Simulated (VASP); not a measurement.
# CuPd (Pm-3m) in VASP: single point with PBEsol

Aim: the single point of CuPd with PBEsol.

All numbers are computed with VASP 6.6.1; they aren't measurements. Logs are shortened: lines on timing, memory, paths and dates and some standing lists are left out, and cuts for length are marked.

**1. Starting point**

The structure is cubic, space group Pm-3m (No. 221). The conventional cell has a = 2.988 Å, b = 2.988 Å, c = 2.988 Å, α = 90.00°, β = 90.00°, γ = 90.00°. Cu (site symmetry m-3m) has 8 Pd at 2.59 Å as nearest neighbours. Pd (site symmetry m-3m) is surrounded by 8 Cu at 2.59 Å.

**2. Single point, PBEsol**

INCAR

```
SYSTEM = CuPd
ALGO     = Normal         ! electronic algorithm
EDIFF    = 1E-7           ! SCF threshold, eV
ENCUT    = 520            ! plane-wave cutoff, eV
GGA      = PS             ! functional
ISIF     = 2              ! what is computed and relaxed
ISMEAR   = 0              ! smearing method
LASPH    = .True.         ! aspherical terms in the spheres
LCHARG   = .False.        ! write CHGCAR
LREAL    = .False.        ! projectors in reciprocal space
LWAVE    = .False.        ! write WAVECAR
NBANDS   = 18             ! bands
NELM     = 80             ! most SCF steps
PREC     = Accurate       ! precision mode
SIGMA    = 0.15           ! smearing width, eV
```

KPOINTS

```
k-points
0
Gamma
  16 16 16
  0 0 0
```

POSCAR

```
CuPd
1.0
    2.9880000000      0.0000000000      0.0000000000
    0.0000000000      2.9880000000      0.0000000000
    0.0000000000      0.0000000000      2.9880000000
Cu Pd
1 1
Direct
    0.0000000000      0.0000000000      0.0000000000
    0.5000000000      0.5000000000      0.5000000000
```

Potentials or basis: VASP PAW PBE potentials, release 64 (Cu, Pd).

Launch:

```
$ cat potpaw_PBE.64/Cu/POTCAR potpaw_PBE.64/Pd/POTCAR > POTCAR
$ mpirun -np 1 vasp_std > vasp.out
```

OUTCAR:

```text
SYSTEM = CuPd
   EDIFF = 1E-7
   ENCUT = 520
   GGA = PS
   ISIF = 2
   ISMEAR = 0
   LASPH = .True.
   LREAL = .False.
   NELM = 80
   PREC = Accurate

 ion  position               nearest neighbor table
   1  0.000  0.000  0.000-   2 2.59   2 2.59   2 2.59   2 2.59   2 2.59   2 2.59   2 2.59   2 2.59

   2  0.500  0.500  0.500-   1 2.59   1 2.59   1 2.59   1 2.59   1 2.59   1 2.59   1 2.59   1 2.59

  LATTYP: Found a simple cubic cell.
 ALAT       =     2.9880000000

  Lattice vectors:

 A1 = (   2.9880000000,   0.0000000000,   0.0000000000)
 A2 = (   0.0000000000,   2.9880000000,   0.0000000000)
 A3 = (   0.0000000000,   0.0000000000,   2.9880000000)

Analysis of symmetry for initial positions (statically):
=====================================================================
 Subroutine PRICEL returns:
 Original cell was already a primitive cell.

 Routine SETGRP: Setting up the symmetry group for a
 simple cubic supercell.

 Subroutine GETGRP returns: Found 48 space group operations
 (whereof 48 operations were pure point group operations)
 out of a pool of 48 trial point group operations.

The static configuration has the point symmetry O_h .

Analysis of symmetry for dynamics (positions and initial velocities):
=====================================================================
 Subroutine PRICEL returns:
 Original cell was already a primitive cell.

 Routine SETGRP: Setting up the symmetry group for a
 simple cubic supercell.

 Subroutine GETGRP returns: Found 48 space group operations
 (whereof 48 operations were pure point group operations)
 out of a pool of 48 trial point group operations.

The dynamic configuration has the point symmetry O_h .

 Subroutine INISYM returns: Found 48 space group operations
 (whereof 48 operations are pure point group operations),
 and found     1 'primitive' translations

----------------------------------------------------------------------------------------

                                     Primitive cell

  volume of cell :      26.6773

  direct lattice vectors                    reciprocal lattice vectors
     2.988000000  0.000000000  0.000000000     0.334672021  0.000000000  0.000000000
     0.000000000  2.988000000  0.000000000     0.000000000  0.334672021  0.000000000
     0.000000000  0.000000000  2.988000000     0.000000000  0.000000000  0.334672021

  length of vectors
     2.988000000  2.988000000  2.988000000     0.334672021  0.334672021  0.334672021

  position of ions in fractional coordinates (direct lattice)
     0.000000000  0.000000000  0.000000000
     0.500000000  0.500000000  0.500000000

  ion indices of the primitive-cell ions
   primitive index   ion index
                 1           1
                 2           2

----------------------------------------------------------------------------------------

 KPOINTS: k-points

Automatic generation of k-mesh.
 Grid dimensions read from file:
 generate k-points for:   16   16   16

 Generating k-lattice:

  Cartesian coordinates                     Fractional coordinates (reciprocal lattice)
     0.020917001  0.000000000  0.000000000     0.062500000  0.000000000  0.000000000
     0.000000000  0.020917001  0.000000000     0.000000000  0.062500000  0.000000000
     0.000000000  0.000000000  0.020917001     0.000000000  0.000000000  0.062500000

  Length of vectors
     0.020917001  0.020917001  0.020917001

  Shift w.r.t. Gamma in fractional coordinates (k-lattice)
     0.000000000  0.000000000  0.000000000

 Subroutine IBZKPT returns following result:
 ===========================================

 Found    165 irreducible k-points:

 Following reciprocal coordinates:
            Coordinates               Weight
  0.000000  0.000000  0.000000      1.000000
  0.062500  0.000000  0.000000      6.000000
  0.125000  0.000000  0.000000      6.000000
  0.187500  0.000000  0.000000      6.000000
  0.250000  0.000000  0.000000      6.000000
  0.312500  0.000000  0.000000      6.000000
[... 16 lines left out ...]
  0.437500  0.125000  0.000000     24.000000
  0.500000  0.125000  0.000000     12.000000
 [... further k-points ...]
   k-points           NKPTS =    165   k-points in BZ     NKDIM =    165   number of bands    NBANDS=     18
   number of dos      NEDOS =    301   number of ions     NIONS =      2
   total plane-waves  NPLWV =  13824
   dimension x,y,z NGX =    24 NGY =   24 NGZ =   24
   dimension x,y,z NGXF=    48 NGYF=   48 NGZF=   48
   ions per type =               1   1
   NGX,Y,Z   is equivalent  to a cutoff of  13.35, 13.35, 13.35 a.u.
   NGXF,Y,Z  is equivalent  to a cutoff of  26.71, 26.71, 26.71 a.u.
 SYSTEM =  CuPd
   PREC   = accura    normal or accurate (medium, high low for compatibility)
   ISTART =      0    job   : 0-new  1-cont  2-samecut
   ICHARG =      2    charge: 1-file 2-atom 10-const
   ISPIN  =      1    spin polarized calculation?
   LNONCOLLINEAR =      F non collinear calculations
   LSORBIT =      F    spin-orbit coupling
   LASPH  =      T    aspherical Exc in radial PAW
   ENCUT  =  520.0 eV  38.22 Ry    6.18 a.u.   5.56  5.56  5.56*2*pi/ulx,y,z
   NELM   =     80;   NELMIN=  2; NELMDL= -5     # of ELM steps
   EDIFF  = 0.1E-06   stopping-criterion for ELM
   LREAL  =      F    real-space projection
   EDIFFG = 0.1E-05   stopping-criterion for IOM
   NSW    =      0    number of steps for IOM
   IBRION =     -1    ionic relax: 0-MD 1-quasi-New 2-CG
   NFREE  =      0    steps in history (QN), initial steepest desc. (CG)
   ISIF   =      2    stress and relaxation
   ISYM   =      2    0-nonsym 1-usesym 2-fastsym
   POTIM  = 0.5000    time-step for ionic-motion
   TEBEG  =    0.0;   TEEND  =   0.0 temperature during run
   PSTRESS=    0.0 pullay stress
   NELECT =      21.0000    total number of electrons
   NUPDOWN=      -1.0000    fix difference up-down
   EMIN   =  10.00;   EMAX   =-10.00  energy-range for DOS
   EFERMI =   0.00;   METHOD = LEGACY
   ISMEAR =     0;   SIGMA  =   0.15  broadening in eV -4-tet -1-fermi 0-gaus
   EFERMI_NEDOS =   21; number of points for ismear=-14 and -15
   IALGO  =     38    algorithm
   IMIX   =      4    mixing-type and parameters
     AMIX     =   0.40;   BMIX     =  1.00
     AMIX_MAG =   1.60;   BMIX_MAG =  1.00
  volume/ion in A,a.u.               =      13.34        90.01
  Fermi-wavevector in a.u.,A,eV,Ry     =   1.511590  2.856491 31.088010  2.284904
  Thomas-Fermi vector in A             =   2.621627
   LORBIT       =      0    0 simple, 1 ext, 2 COOP (PROOUT), +10 PAW based schemes
   GGA     = PS    functional components
   LHFCALC =     F    Hartree Fock is set to
   AEXX    =    0.0000 exact exchange contribution
   IVDW    =     0    specifies the selected vdW correction
   LEPSILON=     F    determine dielectric tensor
   LRPA    =     F    only Hartree local field effects (RPA)
 non-spin polarized calculation
 Gauss-broadening in eV      SIGMA  =   0.15
  energy-cutoff  :      520.00
  volume of cell :       26.68
 maximum number of plane-waves:       739
 NGX is ok and might be reduce to    24
   NGX = 11   NGY = 11   NGZ = 11

 number of electron      21.0000025 magnetization

 Free energy of the ion-electron system (eV)
  ---------------------------------------------------
  ext. energy  EPLUGINS =         0.00000000
  ---------------------------------------------------
  free energy    TOTEN  =       -10.49283370 eV

  energy without entropy =      -10.47696400  energy(sigma->0) =      -10.48489885

 E-fermi :   8.1741     XC(G=0): -13.1284

 val. band max:        8.1711269830   @ k =   0.3750   0.3750   0.0000
 cond. band min:       8.1753874270   @ k =   0.5000   0.4375   0.0000
 fundamental gap:      0.0042604439
 Fermi energy:         8.1741042423

 k-point     1 :       0.0000    0.0000    0.0000
  band No.  band energies     occupation
      1       0.3718      2.00000
      2       3.6676      2.00000
      3       3.6676      2.00000
      4       5.7519      2.00000
      5       5.7519      2.00000
      6       5.7519      2.00000
[... 10 lines left out ...]
     17      25.1053      0.00000
     18      30.2191      0.00000

 k-point     2 :       0.0625    0.0000    0.0000
  band No.  band energies     occupation
      1       0.4472      2.00000
      2       3.6975      2.00000
      3       3.7059      2.00000
      4       5.7511      2.00000
      5       5.7511      2.00000
      6       5.7715      2.00000
[... 10 lines left out ...]
     17      25.4736      0.00000
     18      30.0852      0.00000

 k-point     3 :       0.1250    0.0000    0.0000
  band No.  band energies     occupation
      1       0.6704      2.00000
      2       3.7863      2.00000
      3       3.8151      2.00000
      4       5.7505      2.00000
      5       5.7505      2.00000
      6       5.8293      2.00000
[... 10 lines left out ...]
     17      26.7925      0.00000
     18      29.7379      0.00000

 k-point     4 :       0.1875    0.0000    0.0000
  band No.  band energies     occupation
      1       1.0324      2.00000
      2       3.9305      2.00000
      3       3.9774      2.00000
      4       5.7545      2.00000
      5       5.7545      2.00000
      6       5.9231      2.00000
[... 10 lines left out ...]
     17      28.6880      0.00000
     18      29.3557      0.00000

 k-point     5 :       0.2500    0.0000    0.0000
  band No.  band energies     occupation
      1       1.5165      2.00000
      2       4.1239      2.00000
      3       4.1618      2.00000
      4       5.7703      2.00000
      5       5.7703      2.00000
      6       6.0482      2.00000
[... 10 lines left out ...]
     17      29.0246      0.00000
     18      29.2963      0.00000

 k-point     6 :       0.3125    0.0000    0.0000
  band No.  band energies     occupation
      1       2.0953      2.00000
      2       4.3219      2.00000
      3       4.3567      2.00000
      4       5.8061      2.00000
      5       5.8061      2.00000
      6       6.1978      2.00000
[... 10 lines left out ...]
     17      28.1610      0.00000
     18      28.1610      0.00000

 k-point     7 :       0.3750    0.0000    0.0000
  band No.  band energies     occupation
      1       2.7228      2.00000
      2       4.3966      2.00000
      3       4.6121      2.00000
      4       5.8701      2.00000
      5       5.8701      2.00000
      6       6.1092      2.00000
[... 10 lines left out ...]
     17      26.8362      0.00000
     18      26.8362      0.00000

 k-point     8 :       0.4375    0.0000    0.0000
  band No.  band energies     occupation
      1       3.3151      2.00000
      2       4.3272      2.00000
      3       4.8529      2.00000
      4       5.8644      2.00000
      5       5.9670      2.00000
      6       5.9670      2.00000
[... 10 lines left out ...]
     17      25.4565      0.00000
     18      25.4565      0.00000
[... 229 lines left out ...]
     17      27.6942      0.00000
     18      29.0811      0.00000

 k-point    20 :       0.2500    0.1250    0.0000
  band No.  band energies     occupation
      1       1.7684      2.00000
      2       4.1719      2.00000
      3       4.3353      2.00000
      4       5.5137      2.00000
      5       5.7133      2.00000
      6       6.3524      2.00000
[... 10 lines left out ...]
     17      26.9533      0.00000
     18      28.9327      0.00000

 k-point    21 :       0.3125    0.1250    0.0000
  band No.  band energies     occupation
      1       2.3113      2.00000
      2       4.3085      2.00000
      3       4.5433      2.00000
      4       5.5096      2.00000
      5       5.7163      2.00000
      6       6.3969      2.00000
[... 10 lines left out ...]
     17      26.7372      0.00000
     18      28.3713      0.00000

 k-point    22 :       0.3750    0.1250    0.0000
  band No.  band energies     occupation
      1       2.8895      2.00000
      2       4.3516      2.00000
      3       4.7502      2.00000
      4       5.5400      2.00000
      5       5.7079      2.00000
      6       6.1772      2.00000
[... 10 lines left out ...]
     17      26.8556      0.00000
     18      27.0060      0.00000

 k-point    23 :       0.4375    0.1250    0.0000
  band No.  band energies     occupation
      1       3.4371      2.00000
      2       4.2307      2.00000
      3       4.9432      2.00000
      4       5.6040      2.00000
      5       5.6517      2.00000
      6       5.9714      2.00000
[... 10 lines left out ...]
     17      25.6483      0.00000
     18      27.0840      0.00000

 k-point    24 :       0.5000    0.1250    0.0000
  band No.  band energies     occupation
      1       3.8055      2.00000
      2       4.0132      2.00000
      3       5.0379      2.00000
      4       5.6012      2.00000
      5       5.6587      2.00000
      6       5.8674      2.00000
[... 10 lines left out ...]
     17      24.5470      0.00000
     18      27.3436      0.00000

 [... further k-points ...]
[... 5 lines left out ...]
  --------------------------------------------------------------------------------------
  -------------------------------------------------------------------------------------
  Total       -0.7274873     -0.7274873     -0.7274873      0.0000000      0.0000000     -0.0000000
  in kB      -43.6912240    -43.6912240    -43.6912240      0.0000000      0.0000000     -0.0000000
  external PRESSURE =     -43.6912240 kB  Pullay stress =       0.0000000 kB

 VOLUME and BASIS-vectors are now :
 -----------------------------------------------------------------------------
  energy-cutoff  :      520.00
  volume of cell :       26.68
      direct lattice vectors                 reciprocal lattice vectors
     2.988000000  0.000000000  0.000000000     0.334672021  0.000000000  0.000000000
     0.000000000  2.988000000  0.000000000     0.000000000  0.334672021  0.000000000
     0.000000000  0.000000000  2.988000000     0.000000000  0.000000000  0.334672021

 POSITION                                       TOTAL-FORCE (eV/Angst)
 -----------------------------------------------------------------------------------
      0.00000      0.00000      0.00000         0.000000      0.000000      0.000000
      1.49400      1.49400      1.49400         0.000000      0.000000      0.000000
 -----------------------------------------------------------------------------------
    total drift:                                0.000000      0.000000     -0.000000

  FREE ENERGIE OF THE ION-ELECTRON SYSTEM (eV)
  ---------------------------------------------------
  free  energy   TOTEN  =       -10.4928336958 eV

  energy  without entropy=      -10.4769639996  energy(sigma->0) =      -10.48489885
```

It took 65 s on 1 thread of AMD EPYC 9R45 (Zen 5), shared host; peak memory 0.17 GiB.

What came out:

* Free energy: -10.4928 eV
* Pressure: -4.4 GPa
* Band gap on the k mesh: none (metal or under the smearing width)

Caveat: the PAW data sets were made with another functional, which shifts forces and pressure a little.
